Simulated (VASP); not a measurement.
# Cs8CdGe7Br24 (a cell with a defect) in VASP: single point with PBEsol

Aim: the single point of Cs8CdGe7Br24 (a cell with a defect) with PBEsol.

Program: VASP 6.6.1. These are calculated values, not measurements. Logs are shortened: lines on timing, memory, paths and dates and some standing lists are left out, and cuts for length are marked.

### Step 1. The cell of the first run

The cell holds a defect, 40 atoms: a = 11.336 Å, b = 11.336 Å, c = 11.336 Å, α = 88.90°, β = 88.90°, γ = 88.90°.

### Step 2. Single point, PBEsol

INCAR

```
ALGO = Normal ; EDIFF = 1E-6
ENCUT = 520 ; GGA = PS
ISIF = 2 ; ISMEAR = 0
LASPH = True ; LCHARG = False
LREAL = Auto ; LUSENCCL = False
LWAVE = False ; NBANDS = 201
NELM = 60 ; PREC = Accurate
SIGMA = 0.01
```

KPOINTS

```
k-points
0
Gamma
  2 2 2
```

POSCAR

```
Cs8CdGe7Br24
1.0
    0.0000000000     -9.1666660452      6.6699376416
    7.9385656632      4.5833330226      6.6699376416
   -7.9385656632      4.5833330226      6.6699376416
Cs Cd Ge Br
8 1 7 24
Direct
    0.0039549005      0.0039549005      0.0039549005
    0.4966617727      0.0044888533      0.0044888533
    0.0044888533      0.0044888533      0.4966617727
    0.4980342893      0.0003840376      0.4980342893
    0.0044888533      0.4966617727      0.0044888533
    0.4980342893      0.4980342893      0.0003840376
    0.0003840376      0.4980342893      0.4980342893
    0.5001717070      0.5001717070      0.5001717070
    0.2434973481      0.2434973481      0.2434973481
    0.7395682868      0.2401319006      0.2401319006
    0.2401319006      0.2401319006      0.7395682868
    0.7386872907      0.2385088924      0.7386872907
    0.2401319006      0.7395682868      0.2401319006
    0.7386872907      0.7386872907      0.2385088924
    0.2385088924      0.7386872907      0.7386872907
    0.7386189291      0.7386189291      0.7386189291
    0.2582684682      0.0044276065      0.2582684682
    0.7510773088      0.0165453186      0.2529363824
    0.2529363824      0.0165453186      0.7510773088
    0.7532563191      0.0145771142      0.7532563191
    0.2547250035      0.5010874734      0.2547250035
    0.7513911052      0.5144818615      0.2520852410
    0.2520852410      0.5144818615      0.7513911052
    0.7521941400      0.5139349671      0.7521941400
    0.0044276065      0.2582684682      0.2582684682
    0.5010874734      0.2547250035      0.2547250035
    0.0165453186      0.2529363824      0.7510773088
    0.5144818615      0.2520852410      0.7513911052
    0.0165453186      0.7510773088      0.2529363824
    0.5144818615      0.7513911052      0.2520852410
    0.0145771142      0.7532563191      0.7532563191
    0.5139349671      0.7521941400      0.7521941400
    0.2582684682      0.2582684682      0.0044276065
    0.7510773088      0.2529363824      0.0165453186
    0.2547250035      0.2547250035      0.5010874734
    0.7513911052      0.2520852410      0.5144818615
    0.2529363824      0.7510773088      0.0165453186
    0.7532563191      0.7532563191      0.0145771142
    0.2520852410      0.7513911052      0.5144818615
    0.7521941400      0.7521941400      0.5139349671
```

Potentials or basis: VASP PAW PBE potentials, release 64 (Cs_sv, Cd, Ge_d, Br).

Started as:

```console
$ cat potpaw_PBE.64/Cs_sv/POTCAR potpaw_PBE.64/Cd/POTCAR potpaw_PBE.64/Ge_d/POTCAR potpaw_PBE.64/Br/POTCAR > POTCAR
$ mpirun -np 1 vasp_std > vasp.out
```

OUTCAR:

```text
EDIFF = 1E-6
   ENCUT = 520
   GGA = PS
   ISIF = 2
   ISMEAR = 0
   LASPH = True
   LREAL = Auto
   NELM = 60
   PREC = Accurate

 ion  position               nearest neighbor table
   1  0.004  0.004  0.004-
   2  0.497  0.004  0.004-
   3  0.004  0.004  0.497-
   4  0.498  0.000  0.498-
   5  0.004  0.497  0.004-
   6  0.498  0.498  0.000-
   7  0.000  0.498  0.498-
   8  0.500  0.500  0.500-
   9  0.243  0.243  0.243-  25 2.71  17 2.71  33 2.71  26 2.93  21 2.93  35 2.93
  10  0.740  0.240  0.240-  18 2.54  34 2.54  26 2.71
  11  0.240  0.240  0.740-  27 2.54  19 2.54  35 2.71
  12  0.739  0.239  0.739-  20 2.54  28 2.54  36 2.54
  13  0.240  0.740  0.240-  29 2.54  37 2.54  21 2.71
  14  0.739  0.739  0.239-  38 2.54  30 2.54  22 2.54
  15  0.239  0.739  0.739-  31 2.54  23 2.54  39 2.54
  16  0.739  0.739  0.739-  32 2.55  24 2.55  40 2.55
  17  0.258  0.004  0.258-   9 2.71
  18  0.751  0.017  0.253-  10 2.54
  19  0.253  0.017  0.751-  11 2.54
  20  0.753  0.015  0.753-  12 2.54
  21  0.255  0.501  0.255-  13 2.71   9 2.93
  22  0.751  0.514  0.252-  14 2.54
  23  0.252  0.514  0.751-  15 2.54
  24  0.752  0.514  0.752-  16 2.55
  25  0.004  0.258  0.258-   9 2.71
  26  0.501  0.255  0.255-  10 2.71   9 2.93
  27  0.017  0.253  0.751-  11 2.54
  28  0.514  0.252  0.751-  12 2.54
  29  0.017  0.751  0.253-  13 2.54
  30  0.514  0.751  0.252-  14 2.54
  31  0.015  0.753  0.753-  15 2.54
  32  0.514  0.752  0.752-  16 2.55
  33  0.258  0.258  0.004-   9 2.71
  34  0.751  0.253  0.017-  10 2.54
  35  0.255  0.255  0.501-  11 2.71   9 2.93
  36  0.751  0.252  0.514-  12 2.54
  37  0.253  0.751  0.017-  13 2.54
  38  0.753  0.753  0.015-  14 2.54
  39  0.252  0.751  0.514-  15 2.54
  40  0.752  0.752  0.514-  16 2.55

  LATTYP: Found a trigonal (rhomboedric) cell.
 ALAT       =    11.3364824583
 COS(alpha) =     0.0192519853

  Lattice vectors:

 A1 = (   0.0000000000,  -9.1666660452,   6.6699376416)
 A2 = (   7.9385656632,   4.5833330226,   6.6699376416)
 A3 = (  -7.9385656632,   4.5833330226,   6.6699376416)

Analysis of symmetry for initial positions (statically):
=====================================================================
 Subroutine PRICEL returns:
 Original cell was already a primitive cell.

 Routine SETGRP: Setting up the symmetry group for a
 trigonal (rhombohedral) supercell.

[... 173 lines left out ...]
   EDIFF  = 0.1E-05   stopping-criterion for ELM
   LREAL  =      T    real-space projection
   EDIFFG = 0.1E-04   stopping-criterion for IOM
   NSW    =      0    number of steps for IOM
   IBRION =     -1    ionic relax: 0-MD 1-quasi-New 2-CG
   NFREE  =      0    steps in history (QN), initial steepest desc. (CG)
   ISIF   =      2    stress and relaxation
   ISYM   =      2    0-nonsym 1-usesym 2-fastsym
   POTIM  = 0.5000    time-step for ionic-motion
   TEBEG  =    0.0;   TEEND  =   0.0 temperature during run
   PSTRESS=    0.0 pullay stress
   NELECT =     350.0000    total number of electrons
   NUPDOWN=      -1.0000    fix difference up-down
   EMIN   =  10.00;   EMAX   =-10.00  energy-range for DOS
   EFERMI =   0.00;   METHOD = LEGACY
   ISMEAR =     0;   SIGMA  =   0.01  broadening in eV -4-tet -1-fermi 0-gaus
   EFERMI_NEDOS =   21; number of points for ismear=-14 and -15
   IALGO  =     38    algorithm
   IMIX   =      4    mixing-type and parameters
     AMIX     =   0.40;   BMIX     =  1.00
     AMIX_MAG =   1.60;   BMIX_MAG =  1.00
  volume/ion in A,a.u.               =      36.40       245.66
  Fermi-wavevector in a.u.,A,eV,Ry     =   1.017885  1.923524 14.096857  1.036090
  Thomas-Fermi vector in A             =   2.151311
   LORBIT       =      0    0 simple, 1 ext, 2 COOP (PROOUT), +10 PAW based schemes
   GGA     = PS    functional components
   LHFCALC =     F    Hartree Fock is set to
   AEXX    =    0.0000 exact exchange contribution
   IVDW    =     0    specifies the selected vdW correction
   LEPSILON=     F    determine dielectric tensor
   LRPA    =     F    only Hartree local field effects (RPA)
 non-spin polarized calculation
 Gauss-broadening in eV      SIGMA  =   0.01
  energy-cutoff  :      520.00
  volume of cell :     1456.12
 maximum number of plane-waves:     39241
   NGX = 43   NGY = 43   NGZ = 43

 number of electron     349.9999938 magnetization

 Free energy of the ion-electron system (eV)
  ---------------------------------------------------
  ext. energy  EPLUGINS =         0.00000000
  ---------------------------------------------------
  free energy    TOTEN  =      -132.50559455 eV

  energy without entropy =     -132.50559455  energy(sigma->0) =     -132.50559455

 E-fermi :   1.0659     XC(G=0):  -8.0943

 val. band max:        0.9707254016   @ k =   0.0000   0.0000   0.0000
 cond. band min:       1.5728752569   @ k =   0.5000   0.5000   0.5000
 fundamental gap:      0.6021498553
 Fermi energy:         1.0659200164

 k-point     1 :       0.0000    0.0000    0.0000
  band No.  band energies     occupation
      1     -23.8027      2.00000
      2     -23.8027      2.00000
      3     -23.8027      2.00000
      4     -23.7886      2.00000
      5     -23.7886      2.00000
      6     -23.7886      2.00000
[... 749 lines left out ...]
    186       4.4617      0.00000
    187       4.4617      0.00000
 [bands above 187 left out]

------------------------ aborting loop because EDIFF is reached ----------------------------------------

  FORCE on cell =-STRESS in cart. coord.  units (eV):
  Direction    XX          YY          ZZ          XY          YZ          ZX
  --------------------------------------------------------------------------------------
  -------------------------------------------------------------------------------------
  Total       -7.4696395     -7.4696395     -7.7868658      0.0000000     -0.0000000      0.0000000
  in kB       -8.2189009     -8.2189009     -8.5679475      0.0000000     -0.0000000      0.0000000
  external PRESSURE =      -8.3352498 kB  Pullay stress =       0.0000000 kB

 VOLUME and BASIS-vectors are now :
 -----------------------------------------------------------------------------
  energy-cutoff  :      520.00
  volume of cell :     1456.12
      direct lattice vectors                 reciprocal lattice vectors
     0.000000000 -9.166666045  6.669937642     0.000000000 -0.072727278  0.049975480
     7.938565663  4.583333023  6.669937642     0.062983670  0.036363639  0.049975480
    -7.938565663  4.583333023  6.669937642    -0.062983670  0.036363639  0.049975480

 POSITION                                       TOTAL-FORCE (eV/Angst)
 -----------------------------------------------------------------------------------
      0.00000      0.00000      0.07914        -0.000000      0.000000      0.007061
      0.00000     -4.51158      3.37258        -0.000000      0.000139     -0.001865
     -3.90715      2.25579      3.37258         0.000120     -0.000069     -0.001865
     -3.95063     -2.28090      6.64628        -0.001914     -0.001105     -0.002096
      3.90715      2.25579      3.37258        -0.000120     -0.000069     -0.001865
      3.95063     -2.28090      6.64628         0.001914     -0.001105     -0.002096
[... 32 lines left out ...]
      1.88072      3.49114     10.12469         0.005255     -0.004657     -0.004070
      1.89144     -1.09202     13.46209         0.006984     -0.004032      0.003704
 -----------------------------------------------------------------------------------
    total drift:                               -0.000060      0.000034      0.076135

  FREE ENERGIE OF THE ION-ELECTRON SYSTEM (eV)
  ---------------------------------------------------
  free  energy   TOTEN  =      -132.5055945501 eV

  energy  without entropy=     -132.5055945501  energy(sigma->0) =     -132.50559455
```

OSZICAR:

```text
N       E                     dE             d eps       ncg     rms          rms(c)
DAV:   1     0.535370526548E+04    0.53537E+04   -0.12279E+05  1696   0.214E+03
DAV:   2     0.101700973286E+04   -0.43367E+04   -0.42335E+04  1768   0.588E+02
DAV:   3    -0.236006439295E+02   -0.10406E+04   -0.10053E+04  1900   0.234E+02
DAV:   4    -0.130627299567E+03   -0.10703E+03   -0.10556E+03  1832   0.840E+01
DAV:   5    -0.135640935493E+03   -0.50136E+01   -0.49786E+01  1928   0.174E+01    0.157E+01
DAV:   6    -0.132754266894E+03    0.28867E+01   -0.62624E+00  2152   0.755E+00    0.106E+01
DAV:   7    -0.132508659023E+03    0.24561E+00   -0.37263E+00  2048   0.386E+00    0.294E+00
DAV:   8    -0.132497395476E+03    0.11264E-01   -0.68108E-01  1960   0.262E+00    0.101E+00
DAV:   9    -0.132504556219E+03   -0.71607E-02   -0.72203E-02  1952   0.124E+00    0.373E-01
DAV:  10    -0.132504775675E+03   -0.21946E-03   -0.12589E-02  2000   0.398E-01    0.122E-01
DAV:  11    -0.132505343674E+03   -0.56800E-03   -0.19537E-03  2000   0.119E-01    0.101E-01
DAV:  12    -0.132505529644E+03   -0.18597E-03   -0.59005E-04  2024   0.643E-02    0.362E-02
DAV:  13    -0.132505584986E+03   -0.55342E-04   -0.88783E-05  1736   0.238E-02    0.120E-02
DAV:  14    -0.132505593749E+03   -0.87627E-05   -0.21224E-05  1744   0.111E-02    0.837E-03
DAV:  15    -0.132505594550E+03   -0.80143E-06   -0.22255E-06  1272   0.493E-03
   1 F= -.13250559E+03 E0= -.13250559E+03  d E =-.310817E-42
```

stdout:

```text
Offloading initialized ...    1 GPUs detected
 POSCAR found type information on POSCAR CsCdGeBr
 POSCAR found :  4 types and      40 ions
 scaLAPACK will be used selectively (only on CPU)
 -----------------------------------------------------------------------------
|                                                                             |
|                                                                             |
|     You enforced a specific xc type in the INCAR file but a different       |
|     I HOPE YOU KNOW WHAT YOU ARE DOING!                                     |
|                                                                             |
 -----------------------------------------------------------------------------

 LDA part: xc-table for (Slater+PW92), standard interpolation
 POSCAR, INCAR and KPOINTS ok, starting setup
 FFT: planning ... GRIDC
 FFT: planning ... GRID_SOFT
 FFT: planning ... GRID
 WAVECAR not read
 entering main loop
```

Run time: 2.8 min. Hardware: 1 × NVIDIA H100 80GB with 1 thread of AMD EPYC 7R13 (Zen 3), shared host; peak memory 2.3 GiB.

What came out:

```
Free energy            : -132.5056 eV
Pressure               : -0.8 GPa
Largest force          : 0.033 eV/Å
Band gap on the k mesh : 0.60 eV
```

Forces on the atoms (eV/Å):
```
Cs   0.000  0.000  0.007
Cs   0.000  0.000 -0.002
Cs   0.000  0.000 -0.002
Cs  -0.002 -0.001 -0.002
Cs   0.000  0.000 -0.002
Cs   0.002 -0.001 -0.002
Cs   0.000  0.002 -0.002
Cs   0.000  0.000 -0.001
Cd   0.000  0.000  0.020
Ge   0.000  0.001  0.009
Ge   0.001 -0.001  0.009
Ge  -0.002 -0.001  0.015
Ge  -0.001 -0.001  0.009
Ge   0.002 -0.001  0.015
Ge   0.000  0.002  0.015
Ge   0.000  0.000  0.019
Br  -0.021 -0.012 -0.023
Br  -0.007 -0.001 -0.002
Br  -0.004 -0.006 -0.002
Br  -0.007 -0.004 -0.008
Br  -0.001  0.000  0.004
Br  -0.007 -0.002 -0.004
Br  -0.005 -0.005 -0.004
Br  -0.007 -0.004  0.004
Br   0.000  0.024 -0.023
Br   0.000  0.001  0.004
Br   0.003  0.007 -0.002
Br   0.001  0.007 -0.004
Br  -0.003  0.007 -0.002
Br  -0.001  0.007 -0.004
Br   0.000  0.008 -0.008
Br   0.000  0.008  0.004
Br   0.021 -0.012 -0.023
Br   0.007 -0.001 -0.002
Br   0.001  0.000  0.004
Br   0.007 -0.002 -0.004
Br   0.004 -0.006 -0.002
Br   0.007 -0.004 -0.008
Br   0.005 -0.005 -0.004
Br   0.007 -0.004  0.004
```

Caveat: the PAW data sets were made with another functional, which shifts forces and pressure a little; spin-orbit coupling is left out, which moves the levels of the heavy elements.
